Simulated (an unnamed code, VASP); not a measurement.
# AlCo: VASP beside the unnamed code

Aim: how closely do two programs agree when they are given the same cell, functional and k mesh? The cell is taken from a series of runs on this material, whose earlier steps may have relaxed, scaled, displaced or heated it; both programs get it as it stands.

Main program and level: unnamed code; plane waves, with VASP 6.6.1 beside it; LDA.

**1. The structure**

It takes space group P4/mmm (No. 123, tetragonal). The conventional cell has a = 2.765 Å, b = 2.765 Å, c = 2.822 Å, α = 90.00°, β = 90.00°, γ = 90.00°. Nearest to Al lie 8 Co at 2.41 Å. Co has 8 Al at 2.41 Å nearest. Farther neighbours are not listed.

Structure file:

```cif
data_structure
_symmetry_space_group_name_H-M 'P4/mmm'
_symmetry_Int_Tables_number 123
_cell_length_a 2.7654
_cell_length_b 2.7654
_cell_length_c 2.8222
_cell_angle_alpha 90.000
_cell_angle_beta 90.000
_cell_angle_gamma 90.000
_cell_volume 21.58
loop_
_atom_site_label
_atom_site_type_symbol
_atom_site_symmetry_multiplicity
_atom_site_Wyckoff_symbol
_atom_site_fract_x
_atom_site_fract_y
_atom_site_fract_z
_atom_site_occupancy
Al1 Al 1 a 0.00000 0.00000 0.00000 1
Co1 Co 1 d 0.50000 0.50000 0.50000 1
```

**2. The unnamed code: zone-centre phonons, LDA**

The unnamed code runs on its PAW soft_1 files.

Second derivatives magnify differences that forces hide, and they need a tight electronic threshold.

Input file input.yaml:

```yaml
crystal:
  lattice:
    - [2.7654008516, 0.0, 0.0]
    - [0.0, 2.7654008516, 0.0]
    - [0.0, 0.0, 2.8221528379]
  atoms:
    - { symbol: Al, position: [0.0, 0.0, 0.0] }
    - { symbol: Co, position: [0.5, 0.5, 0.5] }
kpoints:
  mp_grid: { grid: [16, 16, 16] }
hamiltonian:
  xc: lda
  pseudopotentials: { kind: paw, paw: { folder: soft_1 }, xc_functional: pbe }
scf:
  occupations: { method: methfessel_paxton, width: 0.2 }
output:
  eigenvalues: true
phonons:
  method: dfpt
```

Run with:

```sh
> dft run input.yaml --threads 4 --pin off --max-ram 10240MiB --backend cpu --events-out ev --progress --plain --runs-dir out
```

Numbers of over 12 decimals in the logs are rounded to 6 here.

What it wrote:

```text
zone centre: on kpoints.mp_grid the ground state, and the responses unless they are solved on pairs of k-points, stand on 729 of the mesh's 4096 k-points, reduced under 8 symmetry operations, with k and −k counted as one. Each operation leaves every solved displacement unchanged or reverses it
Engine: dft, x86_64-unknown-linux-gnu
Pseudopotentials: kind: paw
Pseudopotential: Al, paw, valence charge 3, recommended cutoff 420 eV (normal), soft_1/Al.paw
Pseudopotential: Co, paw, valence charge 17, recommended cutoff 420 eV (normal), soft_1/Co.paw
Functional definition: SPW92
  exchange = slater_x
  correlation = pw_c
Crystal: 2 atoms, lattice volume = 21.582 Å³
Basis set: ecut = 420 eV, 437 PW (Γ), exchange–correlation on 40×40×40 points (8 copies of the dense FFT grid, shifted against one another)
Bands: 14, of which v1, the nominal top of the filled ones, is band 10 counted from 1 (9 counted from 0)
Symmetry: 16 space group operations
k-points: 729 of 4096 (irreducible under 8 space group operations)
Non-local potential: Al, projectors of the file, l = 0: 2, l = 1: 2, l = 2: 1
Non-local potential: Co, projectors of the file, l = 0: 3, l = 1: 2, l = 2: 3, l = 3: 1
PAW form: soft (Blöchl's): semilocal exchange-correlation on the pseudo side does not see the compensation charge
PAW frozen core: Al, regenerated for the run's functional, and the local potential with it (the file was generated under x = pbe(κ = 0.804, μ = 0.219515), c = pbe(β = 0.066725))
PAW frozen core: Co, regenerated for the run's functional, and the local potential with it (the file was generated under x = pbe(κ = 0.804, μ = 0.219515), c = pbe(β = 0.066725))
PAW one-centre angular grid: Al, 110 points (default); XC on 64 Gauss nodes
PAW one-centre angular grid: Co, 590 points (default); XC on 64 Gauss nodes
Initial density: superposition of atomic densities (chi_scale 0.1, normalization cell, long waves kept (reshape's long-wave potential 0.00 eV rms))
Initial wavefunctions: pseudopotential atomic-orbital guess
Functional: x = slater, c = lda
SCF iter   1: F=—  HF=-5577.241553 eV  |F-HF|=—  |Δ(HF+E_count)|=         —  Δρ=6.84e-2  dr2=8.92e-1  ethr=3.10e-3  ⟨swp⟩=4.1  Hψ=46538  notcnv=0
preconditioner: auto → none  [metal: Δε(μ)=0.013 eV  Ē_g=8.997 eV  σ=0.200 eV  W_gap=0.05  n_scr=6 (ndim 8)  ℏωp=27.7 eV  f_vac=0.000  D(μ)=0.84/eV (n_scr^D=6)  sad-step TF]
SCF iter   2: F=—  HF=-5577.202408 eV  |F-HF|=—  |Δ(HF+E_count)|=   3.91e-2  S|Δr|=    0.00e0  Δρ=7.71e-2  dr2=1.13e0  ethr=3.10e-3  ⟨swp⟩=1.0  Hψ=16045  notcnv=0
SCF iter   3: F=—  HF=-5577.004652 eV  |F-HF|=—  |Δ(HF+E_count)|=   1.98e-1  S|Δr|=    0.00e0  Δρ=1.45e-2  dr2=3.74e-2  ethr=3.10e-3  ⟨swp⟩=2.2  Hψ=14350  notcnv=0
SCF iter   4: F=—  HF=-5576.996618 eV  |F-HF|=—  |Δ(HF+E_count)|=   8.03e-3  S|Δr|=    0.00e0  Δρ=1.10e-3  dr2=1.35e-4  ethr=1.87e-4  ⟨swp⟩=1.1  Hψ=15653  notcnv=0  defer=17
SCF iter   5: F=—  HF=-5576.996613 eV  |F-HF|=—  |Δ(HF+E_count)|=   4.18e-6  S|Δr|=    0.00e0  Δρ=2.97e-4  dr2=8.53e-6  ethr=6.73e-7  ⟨swp⟩=2.0  Hψ=14454  notcnv=0  defer=17
SCF iter   6: F=—  HF=-5576.996605 eV  |F-HF|=—  |Δ(HF+E_count)|=   8.16e-6  S|Δr|=    0.00e0  Δρ=4.22e-5  dr2=2.17e-7  ethr=4.26e-8  ⟨swp⟩=2.4  Hψ=15206  notcnv=0  defer=17
SCF iter   7: F=—  HF=-5576.996606 eV  |F-HF|=—  |Δ(HF+E_count)|=   3.46e-7  S|Δr|=    0.00e0  Δρ=3.46e-6  dr2=9.39e-10  ethr=1.09e-9  ⟨swp⟩=2.3  Hψ=15037  notcnv=0  defer=17
SCF iter   8: F=—  HF=-5576.996606 eV  |F-HF|=—  |Δ(HF+E_count)|=  4.26e-10  S|Δr|=    0.00e0  Δρ=6.04e-7  dr2=4.38e-11  ethr=4.70e-12  ⟨swp⟩=2.3  Hψ=16163  notcnv=0  defer=17
SCF iter   9: F=-5576.996606 eV  HF=-5576.996606 eV  |F-HF|=9.09e-13  |Δ(HF+E_count)|=  1.18e-11  S|Δr|=    0.00e0  Δρ=5.08e-8  dr2=6.23e-13  ethr=1.00e-12  ⟨swp⟩=5.2  Hψ=42703  notcnv=0
SCF 1 converged in 9 iterations: F = -5576.996606 eV  dr2 = 6.23e-13
  greatest PAW one-centre occupation: 1.002 electrons in one spin orbital (limit 2), on the Co atom at site 1 (counted from 0), in its partial waves of l = 1
DFPT response loops at Γ: preconditioner auto → Kerker (q_TF=auto, 2.694 Å⁻¹) (partly filled bands, converged f_vac=0.000); β = 1.00, the filter's whole step (`scf.mixing.beta` (0.50) is not read by the response loops under this deck's `scf.mixing.preconditioner`; to damp them name `kerker` or `kerker_dos`, under which they read `scf.mixing.beta`, and type it under 1.00, their step now; both keys bind the ground state too); Broyden in place of MSR1
SCF converged after 9 iterations
Stability not checked: this state was not tested for a lower state beside it, because cold or Methfessel-Paxton smearing, or corrected tetrahedra, fill the levels in a way that the test cannot read (fill_not_monotonic; see scf.lower_state_search)
Free energy (F): -5576.996606 eV
Harris-Foulkes:  -5576.996606 eV  (|F-HF|=9.09e-13)
Internal energy: -5576.997365 eV  (E = F + TS)
E sigma→0 (E₀):  -5576.996796 eV
Entropy (-TS):   0.000760 eV (0.380 meV/atom)
Fermi energy:    15.370126 eV
Step filling:    the computed levels leave a gap of 0.0000 eV = 0.0 smearing widths at the electron count; against every level under it full and every level over it empty, smearing changes F+E_penalty+E_count by +0.133 meV and its σ→0 estimate by -0.057 meV
--- Per-component energies (eV) ---
  E_band       = -265.374252
  E_kinetic    = 325.231813
  E_local      = -3411.583483  (includes V_loc(G=0)·N_el)
  E_nonlocal   = 453.916304
  E_hartree    = 1544.482227
  E_xc         = -132.666886
  E_vxc        = -152.549507  (∫ρ·V_xc dr)
  E_paw        = -1959.060792  (= ΣΔE_a)
  E_vpaw       = -569.353830  (= ΣTr[D̂ρ^β])
  E_aug_tail   = -0.000024  (compensation charges beyond the density's cutoff)
  E_ewald      = -2397.790494
  E_core_change = 0.473968  (= ΣΔE_core)
  E_smearing   = 0.000760  (= −TS)
  E_closure    = 0.000000  (closes the sum)
  Σ components = -5576.996606   (vs F -5576.996606, Δ=0.00e0)
--- Band table (eV; the first three rows and the last of 729) ---
  k-point 0: bands = [... 6 lower, 12.0619, 14.4602, 14.4602, 14.5428, 21.1500, 21.9188, 21.9188, 24.3602]
  k-point 1: bands = [... 6 lower, 12.0831, 14.4194, 14.4194, 14.5471, 20.4597, 22.0236, 22.0236, 24.4853]
  k-point 2: bands = [... 6 lower, 12.1442, 14.3071, 14.3071, 14.5594, 19.1739, 22.3287, 22.3287, 24.4295]
  k-point 728: bands = [... 6 lower, 11.1207, 15.0912, 15.1685, 17.7140, 17.7936, 17.7936, 20.0516, 21.0951]
--- Phonons (Γ-DFPT): 4 representative perturbations + reference, on 729 of 4096 k-points (Σ response iterations 12) ---
  k mesh reduced under 8 symmetry operations, with k and −k counted as one. Each operation leaves every solved displacement unchanged or reverses it
  ASR residual: 2.072e-5 → 0.000e0 eV/Å²; symmetrization residual: 1.210e-6 eV/Å²
  ASR residual per site (eV/Å²): 1.15e-5 2.07e-5
  Γ frequencies (cm⁻¹): 0.00 0.00 0.00 351.18 351.18 352.98
  non-analytic LO–TO correction: not included (Born effective charges unavailable; polar crystals: no LO–TO splitting at Γ)
```

Elapsed: 1.8 min, on 4 threads of AMD EPYC (Zen 3), shared host; peak memory 0.95 GiB.

(Part 1 of 2 ends here.)

[Lines on the potential files, build, host, timing and source positions are cut from VASP's logs without a mark.]

[Logs are printed without paths, hosts, clocks, repeated set-up lines and the standing remarks that a program may print on its own settings, such as how far it seeks lower states.]

[Hosts, paths, dates, database ids (printed as entryN), source tags and the programs' standing remarks are cut or masked in the printed files.]

[VASP runs that did not converge can be left out without a line of their own.]
